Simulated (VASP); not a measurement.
# GdBRh3 (Pm-3m) in VASP: single point with PBEsol+U

Aim: the single point of GdBRh3 with PBEsol+U.

All numbers are computed with VASP 6.6.1; they aren't measurements. Logs are shortened: lines on timing, memory, paths and dates and some standing lists are left out, and cuts for length are marked.

## Step 1: The cell of the first run

It takes space group Pm-3m (No. 221, cubic). The conventional cell has a = 4.183 Å, b = 4.183 Å, c = 4.183 Å, α = 90.00°, β = 90.00°, γ = 90.00°. Within 3.9 Å of Gd (site symmetry m-3m) lie 12 Rh at 2.96 Å and 8 B at 3.62 Å. Within 2.8 Å of B (site symmetry m-3m) lie 6 Rh at 2.09 Å. Rh (site symmetry 4/mmm) has 2 B at 2.09 Å within 2.8 Å.

## Step 2: Single point, PBEsol+U, collinear spin, ferromagnetic start

Contents of INCAR:

```
PREC     = Accurate       # precision mode
ENCUT    = 600            # plane-wave cutoff, eV
EDIFF    = 1E-6           # SCF threshold, eV
ISMEAR   = 0              # smearing method
SIGMA    = 0.1            # smearing width, eV
LREAL    = F              # projectors in reciprocal space
LASPH    = T              # aspherical terms in the spheres
NELM     = 200            # most SCF steps
ALGO     = Normal         # electronic algorithm
ISIF     = 2              # what is computed and relaxed
LWAVE    = F              # write WAVECAR
LCHARG   = F              # write CHGCAR
ISPIN    = 2              # spin polarisation
MAGMOM   = 7 0 0 0 0      # initial moments
LORBIT   = 11             # projections on sites
LMAXMIX  = 6              # l up to which the mixer works
LDAU     = T              # DFT+U
LDAUTYPE = 2            
LDAUL    = 3 -1 -1        # shell
LDAUU    = 6 0 0          # U, eV
LDAUJ    = 0 0 0        
LDAUPRINT= 1            
GGA      = PS             # functional
NBANDS   = 45             # bands
GGA_COMPAT= F
```

Contents of KPOINTS:

```
regular mesh
0
Gamma
  4 4 4
```

Contents of POSCAR:

```
GdBRh3
1.0
    4.1830000000      0.0000000000      0.0000000000
    0.0000000000      4.1830000000      0.0000000000
    0.0000000000      0.0000000000      4.1830000000
Gd B Rh
1 1 3
Direct
    0.0000000000      0.0000000000      0.0000000000
    0.5000000000      0.5000000000      0.5000000000
    0.0000000000      0.5000000000      0.5000000000
    0.5000000000      0.0000000000      0.5000000000
    0.5000000000      0.5000000000      0.0000000000
```

Potentials or basis: VASP PAW PBE potentials, release 64 (Gd, B, Rh_pv).

Command:

```
$ cat potpaw_PBE.64/Gd/POTCAR potpaw_PBE.64/B/POTCAR potpaw_PBE.64/Rh_pv/POTCAR > POTCAR
$ mpirun -np 1 vasp_std > vasp.out
```

OUTCAR:

```text
PREC = Accurate
   ENCUT = 600
   EDIFF = 1E-6
   ISMEAR = 0
   LREAL = F
   LASPH = T
   NELM = 200
   ISIF = 2
   ISPIN = 2
   LORBIT = 11
   GGA = PS

 ion  position               nearest neighbor table
   1  0.000  0.000  0.000-   3 2.96   4 2.96   5 2.96   3 2.96   4 2.96   3 2.96   5 2.96   3 2.96
                             4 2.96   5 2.96   4 2.96   5 2.96
   2  0.500  0.500  0.500-   3 2.09   4 2.09   5 2.09   5 2.09   4 2.09   3 2.09
   3  0.000  0.500  0.500-   2 2.09   2 2.09   4 2.96   5 2.96   1 2.96   5 2.96   1 2.96   4 2.96
                             1 2.96   1 2.96   4 2.96   5 2.96   5 2.96   4 2.96
   4  0.500  0.000  0.500-   2 2.09   2 2.09   3 2.96   5 2.96   1 2.96   5 2.96   1 2.96   3 2.96
                             5 2.96   5 2.96   1 2.96   3 2.96   1 2.96   3 2.96
   5  0.500  0.500  0.000-   2 2.09   2 2.09   3 2.96   4 2.96   1 2.96   3 2.96   4 2.96   1 2.96
                             4 2.96   4 2.96   1 2.96   3 2.96   3 2.96   1 2.96

  LATTYP: Found a simple cubic cell.
 ALAT       =     4.1830000000

  Lattice vectors:

 A1 = (   4.1830000000,   0.0000000000,   0.0000000000)
 A2 = (   0.0000000000,   4.1830000000,   0.0000000000)
 A3 = (   0.0000000000,   0.0000000000,   4.1830000000)

Analysis of symmetry for initial positions (statically):
=====================================================================
 Subroutine PRICEL returns:
 Original cell was already a primitive cell.

 Routine SETGRP: Setting up the symmetry group for a
 simple cubic supercell.

 Subroutine GETGRP returns: Found 48 space group operations
 (whereof 48 operations were pure point group operations)
 out of a pool of 48 trial point group operations.

The static configuration has the point symmetry O_h .

Analysis of symmetry for dynamics (positions and initial velocities):
=====================================================================
 Subroutine PRICEL returns:
 Original cell was already a primitive cell.

 Routine SETGRP: Setting up the symmetry group for a
 simple cubic supercell.

 Subroutine GETGRP returns: Found 48 space group operations
 (whereof 48 operations were pure point group operations)
 out of a pool of 48 trial point group operations.

The dynamic configuration has the point symmetry O_h .

Analysis of structural, dynamic, and magnetic symmetry:
=====================================================================
 Subroutine PRICEL returns:
 Original cell was already a primitive cell.

 Routine SETGRP: Setting up the symmetry group for a
 simple cubic supercell.

 Subroutine GETGRP returns: Found 48 space group operations
 (whereof 48 operations were pure point group operations)
 out of a pool of 48 trial point group operations.

The overall configuration has the point symmetry O_h .

 Subroutine INISYM returns: Found 48 space group operations
 (whereof 48 operations are pure point group operations),
 and found     1 'primitive' translations

[... 146 lines left out ...]
 -0.0011  0.0000  0.0064  0.0000 -0.0000 -0.0000 -0.0000
 -0.0000  0.0000  0.0000  0.0050 -0.0000  0.0000 -0.0000
 -0.0000 -0.0000 -0.0000 -0.0000  0.0064 -0.0000  0.0011
 -0.0000  0.0000 -0.0000  0.0000 -0.0000  0.0072  0.0000
  0.0000  0.0000 -0.0000 -0.0000  0.0011  0.0000  0.0058

 occupancies and eigenvectors

  o =  0.0035  v =  0.0000  0.0000  0.0000  0.0000  0.0000  0.0000  0.0000  0.0000  1.0000 -0.0000  0.0000  0.0000  0.0000 -0.0000      0.0000  0.0000  0.0000  0.0000  0.0000  0.0000  0.0000  0.0000  0.0000  0.0000  0.0000  0.0000  0.0000  0.0000
  o =  0.0050  v =  0.0000  0.0000  0.0000  0.0000  0.0000  0.0000  0.0000  0.0000 -0.0000 -0.0000 -0.0001  0.6124  0.0000 -0.7906      0.0000  0.0000  0.0000  0.0000  0.0000  0.0000  0.0000  0.0000  0.0000  0.0000  0.0000  0.0000  0.0000  0.0000
  o =  0.0050  v =  0.0000  0.0000  0.0000  0.0000  0.0000  0.0000  0.0000 -0.7906 -0.0000 -0.6124 -0.0000 -0.0000 -0.0000  0.0000      0.0000  0.0000  0.0000  0.0000  0.0000  0.0000  0.0000  0.0000  0.0000  0.0000  0.0000  0.0000  0.0000  0.0000
  o =  0.0050  v =  0.0000  0.0000  0.0000  0.0000  0.0000  0.0000  0.0000  0.0000 -0.0000 -0.0000  1.0000  0.0000 -0.0000 -0.0000      0.0000  0.0000  0.0000  0.0000  0.0000  0.0000  0.0000  0.0000  0.0000  0.0000  0.0000  0.0000  0.0000  0.0000
  o =  0.0072  v =  0.0000  0.0000  0.0000  0.0000  0.0000  0.0000  0.0000  0.0000 -0.0000 -0.0000  0.0000 -0.0000  1.0000 -0.0000      0.0000  0.0000  0.0000  0.0000  0.0000  0.0000  0.0000  0.0000  0.0000  0.0000  0.0000  0.0000  0.0000  0.0000
  o =  0.0072  v =  0.0000  0.0000  0.0000  0.0000  0.0000  0.0000  0.0000  0.0000  0.0000  0.0000 -0.0000 -0.7906 -0.0000 -0.6124      0.0000  0.0000  0.0000  0.0000  0.0000  0.0000  0.0000  0.0000  0.0000  0.0000  0.0000  0.0000  0.0000  0.0000
  o =  0.0072  v =  0.0000  0.0000  0.0000  0.0000  0.0000  0.0000  0.0000  0.6124 -0.0000 -0.7906 -0.0000 -0.0000 -0.0000  0.0000      0.0000  0.0000  0.0000  0.0000  0.0000  0.0000  0.0000  0.0000  0.0000  0.0000  0.0000  0.0000  0.0000  0.0000
  o =  0.9909  v = -0.6124  0.0000  0.7906  0.0000  0.0000 -0.0000  0.0000  0.0000  0.0000  0.0000  0.0000  0.0000  0.0000  0.0000      0.0000  0.0000  0.0000  0.0000  0.0000  0.0000  0.0000  0.0000  0.0000  0.0000  0.0000  0.0000  0.0000  0.0000
  o =  0.9909  v = -0.0000  0.0000  0.0000  0.0000 -0.7906  0.0059 -0.6124  0.0000  0.0000  0.0000  0.0000  0.0000  0.0000  0.0000      0.0000  0.0000  0.0000  0.0000  0.0000  0.0000  0.0000  0.0000  0.0000  0.0000  0.0000  0.0000  0.0000  0.0000
  o =  0.9909  v = -0.0000 -0.0000  0.0000  0.0000  0.0047  1.0000  0.0036  0.0000  0.0000  0.0000  0.0000  0.0000  0.0000  0.0000      0.0000  0.0000  0.0000  0.0000  0.0000  0.0000  0.0000  0.0000  0.0000  0.0000  0.0000  0.0000  0.0000  0.0000
  o =  0.9915  v = -0.0000 -1.0000 -0.0000  0.0000  0.0000 -0.0000 -0.0000  0.0000  0.0000  0.0000  0.0000  0.0000  0.0000  0.0000      0.0000  0.0000  0.0000  0.0000  0.0000  0.0000  0.0000  0.0000  0.0000  0.0000  0.0000  0.0000  0.0000  0.0000
  o =  0.9917  v =  0.0000 -0.0000  0.0000 -1.0000  0.0059  0.0000 -0.0076  0.0000  0.0000  0.0000  0.0000  0.0000  0.0000  0.0000      0.0000  0.0000  0.0000  0.0000  0.0000  0.0000  0.0000  0.0000  0.0000  0.0000  0.0000  0.0000  0.0000  0.0000
  o =  0.9917  v =  0.7906 -0.0000  0.6124  0.0000 -0.0000  0.0000  0.0001  0.0000  0.0000  0.0000  0.0000  0.0000  0.0000  0.0000      0.0000  0.0000  0.0000  0.0000  0.0000  0.0000  0.0000  0.0000  0.0000  0.0000  0.0000  0.0000  0.0000  0.0000
  o =  0.9917  v =  0.0001  0.0000  0.0000  0.0096  0.6123  0.0000 -0.7905  0.0000  0.0000  0.0000  0.0000  0.0000  0.0000  0.0000      0.0000  0.0000  0.0000  0.0000  0.0000  0.0000  0.0000  0.0000  0.0000  0.0000  0.0000  0.0000  0.0000  0.0000

 number of electron      66.0000006 magnetization       6.9547976

 Free energy of the ion-electron system (eV)
  ---------------------------------------------------
  ext. energy  EPLUGINS =         0.00000000
  ---------------------------------------------------
  free energy    TOTEN  =       -46.91492123 eV

  energy without entropy =      -46.90536785  energy(sigma->0) =      -46.91014454

 E-fermi :   8.1738     XC(G=0): -13.0558

 val. band max:        8.1448587616   @ k =   0.5000   0.2500   0.2500
 cond. band min:       8.2840227871   @ k =   0.5000   0.5000   0.5000
 fundamental gap:      0.1391640254
 Fermi energy:         8.1738320559

 spin component 1

 k-point     1 :       0.0000    0.0000    0.0000
  band No.  band energies     occupation
      1     -38.1205      1.00000
      2     -38.1205      1.00000
      3     -38.1205      1.00000
      4     -37.6222      1.00000
      5     -37.6222      1.00000
      6     -37.6222      1.00000
[... 469 lines left out ...]
     44      13.8650      0.00000
     45      16.1197      0.00000
 Fermi energy:         8.1738320559

 spin component 2

 k-point     1 :       0.0000    0.0000    0.0000
  band No.  band energies     occupation
      1     -38.1616      1.00000
      2     -38.1616      1.00000
      3     -38.1616      1.00000
      4     -37.6692      1.00000
      5     -37.6692      1.00000
      6     -37.6692      1.00000
[... 469 lines left out ...]
     44      14.8203      0.00000
     45      16.7047      0.00000

------------------------ aborting loop because EDIFF is reached ----------------------------------------

  FORCE on cell =-STRESS in cart. coord.  units (eV):
  Direction    XX          YY          ZZ          XY          YZ          ZX
  --------------------------------------------------------------------------------------
  -------------------------------------------------------------------------------------
  Total       -1.0707394     -1.0707394     -1.0707394      0.0000000      0.0000000     -0.0000000
  in kB      -23.4385525    -23.4385525    -23.4385525      0.0000000      0.0000000     -0.0000000
  external PRESSURE =     -23.4385525 kB  Pullay stress =       0.0000000 kB

 VOLUME and BASIS-vectors are now :
 -----------------------------------------------------------------------------
  energy-cutoff  :      600.00
  volume of cell :       73.19
      direct lattice vectors                 reciprocal lattice vectors
     4.183000000  0.000000000  0.000000000     0.239062874  0.000000000  0.000000000
     0.000000000  4.183000000  0.000000000     0.000000000  0.239062874  0.000000000
     0.000000000  0.000000000  4.183000000     0.000000000  0.000000000  0.239062874

 POSITION                                       TOTAL-FORCE (eV/Angst)
 -----------------------------------------------------------------------------------
      0.00000      0.00000      0.00000         0.000000      0.000000      0.000000
      2.09150      2.09150      2.09150         0.000000      0.000000      0.000000
      0.00000      2.09150      2.09150         0.000000      0.000000      0.000000
      2.09150      0.00000      2.09150         0.000000      0.000000      0.000000
      2.09150      2.09150      0.00000         0.000000      0.000000      0.000000
 -----------------------------------------------------------------------------------
    total drift:                                0.000000      0.000000      0.000000

  FREE ENERGIE OF THE ION-ELECTRON SYSTEM (eV)
  ---------------------------------------------------
  free  energy   TOTEN  =       -46.9149212294 eV

  energy  without entropy=      -46.9053678470  energy(sigma->0) =      -46.91014454

 total charge

# of ion       s       p       d       f       tot
--------------------------------------------------
    1        2.062   5.605   0.579   6.972  15.218
    2        0.746   1.144   0.000   0.000   1.890
    3        0.379   6.273   7.267   0.000  13.919
    4        0.379   6.273   7.267   0.000  13.919
    5        0.379   6.273   7.267   0.000  13.919
--------------------------------------------------
tot          3.945  25.568  22.380   6.972  58.864

 magnetization (x)

# of ion       s       p       d       f       tot
--------------------------------------------------
    1        0.002  -0.069   0.063   6.894   6.890
    2       -0.001  -0.001   0.000   0.000  -0.002
    3       -0.001   0.002  -0.058   0.000  -0.057
    4       -0.001   0.002  -0.058   0.000  -0.057
    5       -0.001   0.002  -0.058   0.000  -0.057
--------------------------------------------------
tot         -0.001  -0.065  -0.110   6.894   6.718
```

Wall time 3 min (1 thread of Intel Xeon 8481C, shared host); peak memory 0.28 GiB.

What came out:

```
Free energy                                           : -46.9149 eV
Pressure                                              : -2.3 GPa
Net moment                                            : 6.95 μB per cell
Site moments                                          : Gd +6.89; B -0.00; Rh -0.06 μB
Valence electrons inside the program's atomic spheres : Gd 15.22; B 1.89; Rh 13.92
```

Eigenvalues of the final occupation matrices:
| site | spin | trace | eigenvalues |
| --- | --- | --- | --- |
| site 1 f | 1 | 6.94 | 0.99 0.99 0.99 0.99 0.99 0.99 0.99 |
| site 1 f | 2 | 0.04 | 0.00 0.00 0.00 0.01 0.01 0.01 0.01 |

Caveat: the k points lie up to 0.38 Å⁻¹ apart; the PAW data sets were made with another functional, which shifts forces and pressure a little; spin-orbit coupling is left out, which moves the levels of the heavy elements; a cell with one magnetic atom can't hold antiferromagnetic order, which such compounds often take.
